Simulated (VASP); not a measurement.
# TiPd (P4/mmm) in VASP: a series of runs

TiPd is run at these levels: PBEsol; tasks: single point.

Everything below comes from runs of VASP 6.6.1. Logs are shortened: lines on timing, memory, paths and dates and some standing lists are left out, and cuts for length are marked.

## (1) The cell of the first run

It takes space group P4/mmm (No. 123, tetragonal). Conventional cell: a = 3.224 Å, b = 3.224 Å, c = 3.095 Å, α = 90.00°, β = 90.00°, γ = 90.00°. Within 3.6 Å of Ti (site symmetry 4/mmm) lie 8 Pd at 2.75 Å and 6 Ti at 3.09 to 3.22 Å. Within 3.6 Å of Pd (site symmetry 4/mmm) lie 8 Ti at 2.75 Å and 6 Pd at 3.09 to 3.22 Å.

## (2) Single point, PBEsol

INCAR

```
PREC = Accurate
ENCUT = 520
EDIFF = 1E-7
ISMEAR = 0
SIGMA = 0.15
LREAL = False
LASPH = True
NELM = 60
ALGO = Fast
ISIF = 2
LWAVE = False
LCHARG = True
GGA = PS
LELF = True
LVHAR = True
NBANDS = 18
```

KPOINTS

```
Automatic mesh
0
Gamma
  16 16 16
```

POSCAR

```
TiPd
1.0
    3.2235670577      0.0000000000      0.0000000000
    0.0000000000      3.2235670577      0.0000000000
    0.0000000000      0.0000000000      3.0946243753
Ti Pd
1 1
Direct
    0.5000000000      0.5000000000      0.5000000000
    0.0000000000      0.0000000000      0.0000000000
```

Potentials or basis: VASP PAW PBE potentials, release 64 (Ti_sv, Pd).

Started as:

```bash
> cat potpaw_PBE.64/Ti_sv/POTCAR potpaw_PBE.64/Pd/POTCAR > POTCAR
> mpirun -np 1 vasp_std > vasp.out
```

OUTCAR:

```text
PREC = Accurate
   ENCUT = 520
   EDIFF = 1E-7
   ISMEAR = 0
   LREAL = False
   LASPH = True
   NELM = 60
   ISIF = 2
   GGA = PS

 ion  position               nearest neighbor table
   1  0.500  0.500  0.500-   2 2.75   2 2.75   2 2.75   2 2.75   2 2.75   2 2.75   2 2.75   2 2.75

   2  0.000  0.000  0.000-   1 2.75   1 2.75   1 2.75   1 2.75   1 2.75   1 2.75   1 2.75   1 2.75

  LATTYP: Found a simple tetragonal cell.
 ALAT       =     3.2235670577
 C/A-ratio  =     0.9600000000

  Lattice vectors:

 A1 = (   3.2235670577,   0.0000000000,   0.0000000000)
 A2 = (   0.0000000000,   3.2235670577,   0.0000000000)
 A3 = (   0.0000000000,   0.0000000000,   3.0946243753)

Analysis of symmetry for initial positions (statically):
=====================================================================
 Subroutine PRICEL returns:
 Original cell was already a primitive cell.

 Routine SETGRP: Setting up the symmetry group for a
 simple tetragonal supercell.

 Subroutine GETGRP returns: Found 16 space group operations
 (whereof 16 operations were pure point group operations)
 out of a pool of 16 trial point group operations.

The static configuration has the point symmetry D_4h.

Analysis of symmetry for dynamics (positions and initial velocities):
=====================================================================
 Subroutine PRICEL returns:
 Original cell was already a primitive cell.

 Routine SETGRP: Setting up the symmetry group for a
 simple tetragonal supercell.

 Subroutine GETGRP returns: Found 16 space group operations
 (whereof 16 operations were pure point group operations)
 out of a pool of 16 trial point group operations.

The dynamic configuration has the point symmetry D_4h.

 Subroutine INISYM returns: Found 16 space group operations
 (whereof 16 operations are pure point group operations),
 and found     1 'primitive' translations

----------------------------------------------------------------------------------------

                                     Primitive cell

  volume of cell :      32.1574

  direct lattice vectors                    reciprocal lattice vectors
     3.223567058  0.000000000  0.000000000     0.310215355  0.000000000  0.000000000
     0.000000000  3.223567058  0.000000000     0.000000000  0.310215355  0.000000000
     0.000000000  0.000000000  3.094624375     0.000000000  0.000000000  0.323140995

  length of vectors
     3.223567058  3.223567058  3.094624375     0.310215355  0.310215355  0.323140995

  position of ions in fractional coordinates (direct lattice)
     0.500000000  0.500000000  0.500000000
     0.000000000  0.000000000  0.000000000

  ion indices of the primitive-cell ions
   primitive index   ion index
                 1           1
                 2           2

----------------------------------------------------------------------------------------

 KPOINTS: Automatic mesh

Automatic generation of k-mesh.
 Grid dimensions read from file:
 generate k-points for:   16   16   16

 Generating k-lattice:

  Cartesian coordinates                     Fractional coordinates (reciprocal lattice)
     0.019388460  0.000000000  0.000000000     0.062500000  0.000000000  0.000000000
     0.000000000  0.019388460  0.000000000     0.000000000  0.062500000  0.000000000
     0.000000000  0.000000000  0.020196312     0.000000000  0.000000000  0.062500000

  Length of vectors
     0.019388460  0.019388460  0.020196312

  Shift w.r.t. Gamma in fractional coordinates (k-lattice)
     0.000000000  0.000000000  0.000000000

 Subroutine IBZKPT returns following result:
 ===========================================

 Found    405 irreducible k-points:

 Following reciprocal coordinates:
            Coordinates               Weight
  0.000000  0.000000  0.000000      1.000000
  0.062500  0.000000  0.000000      4.000000
  0.125000  0.000000  0.000000      4.000000
  0.187500  0.000000  0.000000      4.000000
  0.250000  0.000000  0.000000      4.000000
  0.312500  0.000000  0.000000      4.000000
[... 16 lines left out ...]
  0.437500  0.125000  0.000000      8.000000
  0.500000  0.125000  0.000000      4.000000
 [... further k-points ...]
   k-points           NKPTS =    405   k-points in BZ     NKDIM =    405   number of bands    NBANDS=     18
   number of dos      NEDOS =    301   number of ions     NIONS =      2
   total plane-waves  NPLWV =  13824
   dimension x,y,z NGX =    24 NGY =   24 NGZ =   24
   dimension x,y,z NGXF=    48 NGYF=   48 NGZF=   48
   ions per type =               1   1
   NGX,Y,Z   is equivalent  to a cutoff of  12.38, 12.38, 12.89 a.u.
   NGXF,Y,Z  is equivalent  to a cutoff of  24.75, 24.75, 25.79 a.u.
 SYSTEM =  unknown system
   PREC   = accura    normal or accurate (medium, high low for compatibility)
   ISTART =      0    job   : 0-new  1-cont  2-samecut
   ICHARG =      2    charge: 1-file 2-atom 10-const
   ISPIN  =      1    spin polarized calculation?
   LNONCOLLINEAR =      F non collinear calculations
   LSORBIT =      F    spin-orbit coupling
   LASPH  =      T    aspherical Exc in radial PAW
   ENCUT  =  520.0 eV  38.22 Ry    6.18 a.u.   5.99  5.99  5.75*2*pi/ulx,y,z
   NELM   =     60;   NELMIN=  2; NELMDL= -5     # of ELM steps
   EDIFF  = 0.1E-06   stopping-criterion for ELM
   LREAL  =      F    real-space projection
   EDIFFG = 0.1E-05   stopping-criterion for IOM
   NSW    =      0    number of steps for IOM
   IBRION =     -1    ionic relax: 0-MD 1-quasi-New 2-CG
   NFREE  =      0    steps in history (QN), initial steepest desc. (CG)
   ISIF   =      2    stress and relaxation
   ISYM   =      2    0-nonsym 1-usesym 2-fastsym
   POTIM  = 0.5000    time-step for ionic-motion
   TEBEG  =    0.0;   TEEND  =   0.0 temperature during run
   PSTRESS=    0.0 pullay stress
   NELECT =      22.0000    total number of electrons
   NUPDOWN=      -1.0000    fix difference up-down
   EMIN   =  10.00;   EMAX   =-10.00  energy-range for DOS
   EFERMI =   0.00;   METHOD = LEGACY
   ISMEAR =     0;   SIGMA  =   0.15  broadening in eV -4-tet -1-fermi 0-gaus
   EFERMI_NEDOS =   21; number of points for ismear=-14 and -15
   IALGO  =     68    algorithm
   IMIX   =      4    mixing-type and parameters
     AMIX     =   0.40;   BMIX     =  1.00
     AMIX_MAG =   1.60;   BMIX_MAG =  1.00
  volume/ion in A,a.u.               =      16.08       108.50
  Fermi-wavevector in a.u.,A,eV,Ry     =   1.442520  2.725968 28.311885  2.080865
  Thomas-Fermi vector in A             =   2.561031
   LORBIT       =      0    0 simple, 1 ext, 2 COOP (PROOUT), +10 PAW based schemes
   GGA     = PS    functional components
   LHFCALC =     F    Hartree Fock is set to
   AEXX    =    0.0000 exact exchange contribution
   IVDW    =     0    specifies the selected vdW correction
   LEPSILON=     F    determine dielectric tensor
   LRPA    =     F    only Hartree local field effects (RPA)
 non-spin polarized calculation
 RMM-DIIS sequential band-by-band and
 Gauss-broadening in eV      SIGMA  =   0.15
  energy-cutoff  :      520.00
  volume of cell :       32.16
 maximum number of plane-waves:       888
 NGX is ok and might be reduce to    24
   NGX = 11   NGY = 11   NGZ = 11

 number of electron      22.0000002 magnetization

 Free energy of the ion-electron system (eV)
  ---------------------------------------------------
  ext. energy  EPLUGINS =         0.00000000
  ---------------------------------------------------
  free energy    TOTEN  =       -15.24445956 eV

  energy without entropy =      -15.20989963  energy(sigma->0) =      -15.22717959

 E-fermi :   9.4852     XC(G=0): -12.4454

 val. band max:        9.4824964402   @ k =   0.3125   0.3125   0.1250
 cond. band min:       9.4867336333   @ k =   0.4375   0.2500   0.0000
 fundamental gap:      0.0042371931
 Fermi energy:         9.4851980349

 k-point     1 :       0.0000    0.0000    0.0000
  band No.  band energies     occupation
      1     -47.8262      2.00000
      2     -24.0981      2.00000
      3     -24.0981      2.00000
      4     -24.0247      2.00000
      5       2.1671      2.00000
      6       4.3867      2.00000
[... 10 lines left out ...]
     17      17.0048      0.00000
     18      18.2311      0.00000

 k-point     2 :       0.0625    0.0000    0.0000
  band No.  band energies     occupation
      1     -47.8258      2.00000
      2     -24.1035      2.00000
      3     -24.0978      2.00000
      4     -24.0244      2.00000
      5       2.2358      2.00000
      6       4.4218      2.00000
[... 10 lines left out ...]
     17      17.1919      0.00000
     18      18.3977      0.00000

 k-point     3 :       0.1250    0.0000    0.0000
  band No.  band energies     occupation
      1     -47.8244      2.00000
      2     -24.1191      2.00000
      3     -24.0970      2.00000
      4     -24.0236      2.00000
      5       2.4384      2.00000
      6       4.5040      2.00000
[... 10 lines left out ...]
     17      17.7099      0.00000
     18      18.8697      0.00000

 k-point     4 :       0.1875    0.0000    0.0000
  band No.  band energies     occupation
      1     -47.8223      2.00000
      2     -24.1423      2.00000
      3     -24.0958      2.00000
      4     -24.0224      2.00000
      5       2.7635      2.00000
      6       4.6206      2.00000
[... 10 lines left out ...]
     17      18.4728      0.00000
     18      19.5855      0.00000

 k-point     5 :       0.2500    0.0000    0.0000
  band No.  band energies     occupation
      1     -47.8199      2.00000
      2     -24.1695      2.00000
      3     -24.0945      2.00000
      4     -24.0210      2.00000
      5       3.1888      2.00000
      6       4.7682      2.00000
[... 10 lines left out ...]
     17      19.4042      0.00000
     18      20.4816      0.00000

 k-point     6 :       0.3125    0.0000    0.0000
  band No.  band energies     occupation
      1     -47.8175      2.00000
      2     -24.1967      2.00000
      3     -24.0931      2.00000
      4     -24.0196      2.00000
      5       3.6719      2.00000
      6       4.9312      2.00000
[... 10 lines left out ...]
     17      20.4495      0.00000
     18      21.5058      0.00000

 k-point     7 :       0.3750    0.0000    0.0000
  band No.  band energies     occupation
      1     -47.8154      2.00000
      2     -24.2196      2.00000
      3     -24.0920      2.00000
      4     -24.0184      2.00000
      5       4.1358      2.00000
      6       5.0861      2.00000
[... 10 lines left out ...]
     17      21.5662      0.00000
     18      22.6134      0.00000

 k-point     8 :       0.4375    0.0000    0.0000
  band No.  band energies     occupation
      1     -47.8140      2.00000
      2     -24.2349      2.00000
      3     -24.0913      2.00000
      4     -24.0176      2.00000
      5       4.4687      2.00000
      6       5.2015      2.00000
[... 10 lines left out ...]
     17      22.7005      0.00000
     18      24.1458      0.00000
[... 229 lines left out ...]
     17      17.2745      0.00000
     18      20.0293      0.00000

 k-point    20 :       0.2500    0.1250    0.0000
  band No.  band energies     occupation
      1     -47.8182      2.00000
      2     -24.1674      2.00000
      3     -24.1141      2.00000
      4     -24.0195      2.00000
      5       3.3990      2.00000
      6       4.8449      2.00000
[... 10 lines left out ...]
     17      18.0395      0.00000
     18      20.8356      0.00000

 k-point    21 :       0.3125    0.1250    0.0000
  band No.  band energies     occupation
      1     -47.8158      2.00000
      2     -24.1940      2.00000
      3     -24.1124      2.00000
      4     -24.0179      2.00000
      5       3.8378      2.00000
      6       4.9867      2.00000
[... 10 lines left out ...]
     17      18.8770      0.00000
     18      21.7818      0.00000

 k-point    22 :       0.3750    0.1250    0.0000
  band No.  band energies     occupation
      1     -47.8138      2.00000
      2     -24.2165      2.00000
      3     -24.1109      2.00000
      4     -24.0166      2.00000
      5       4.2507      2.00000
      6       5.1267      2.00000
[... 10 lines left out ...]
     17      19.7286      0.00000
     18      22.8465      0.00000

 k-point    23 :       0.4375    0.1250    0.0000
  band No.  band energies     occupation
      1     -47.8125      2.00000
      2     -24.2315      2.00000
      3     -24.1099      2.00000
      4     -24.0157      2.00000
      5       4.5511      2.00000
      6       5.2533      2.00000
[... 10 lines left out ...]
     17      20.5448      0.00000
     18      22.4282      0.00000

 k-point    24 :       0.5000    0.1250    0.0000
  band No.  band energies     occupation
      1     -47.8120      2.00000
      2     -24.2368      2.00000
      3     -24.1095      2.00000
      4     -24.0154      2.00000
      5       4.6624      2.00000
      6       5.3554      2.00000
[... 10 lines left out ...]
     17      21.0761      0.00000
     18      21.9040      0.00000

 [... further k-points ...]

------------------------ aborting loop because EDIFF is reached ----------------------------------------

  FORCE on cell =-STRESS in cart. coord.  units (eV):
  Direction    XX          YY          ZZ          XY          YZ          ZX
  --------------------------------------------------------------------------------------
  -------------------------------------------------------------------------------------
  Total       -1.3248700     -1.3248700     -1.6376099      0.0000000      0.0000000      0.0000000
  in kB      -66.0088979    -66.0088979    -81.5905171      0.0000000      0.0000000      0.0000000
  external PRESSURE =     -71.2027710 kB  Pullay stress =       0.0000000 kB

 VOLUME and BASIS-vectors are now :
 -----------------------------------------------------------------------------
  energy-cutoff  :      520.00
  volume of cell :       32.16
      direct lattice vectors                 reciprocal lattice vectors
     3.223567058  0.000000000  0.000000000     0.310215355  0.000000000  0.000000000
     0.000000000  3.223567058  0.000000000     0.000000000  0.310215355  0.000000000
     0.000000000  0.000000000  3.094624375     0.000000000  0.000000000  0.323140995

 POSITION                                       TOTAL-FORCE (eV/Angst)
 -----------------------------------------------------------------------------------
      1.61178      1.61178      1.54731         0.000000      0.000000      0.000000
      0.00000      0.00000      0.00000         0.000000      0.000000      0.000000
 -----------------------------------------------------------------------------------
    total drift:                                0.000000      0.000000     -0.000000

  FREE ENERGIE OF THE ION-ELECTRON SYSTEM (eV)
  ---------------------------------------------------
  free  energy   TOTEN  =       -15.2444595577 eV

  energy  without entropy=      -15.2098996300  energy(sigma->0) =      -15.22717959
```

It took 3.9 min on 1 thread of AMD EPYC 9R45 (Zen 5), shared host; peak memory 0.31 GiB.

Results:

```
Free energy            : -15.2445 eV
Pressure               : -7.1 GPa
Band gap on the k mesh : zero (band 11 reaches 10.02 eV, above the bottom of band 12 at 7.90 eV)
```

Caveat: the PAW data sets were made with another functional, which shifts forces and pressure a little.

(Part 1 of 2 ends here.)
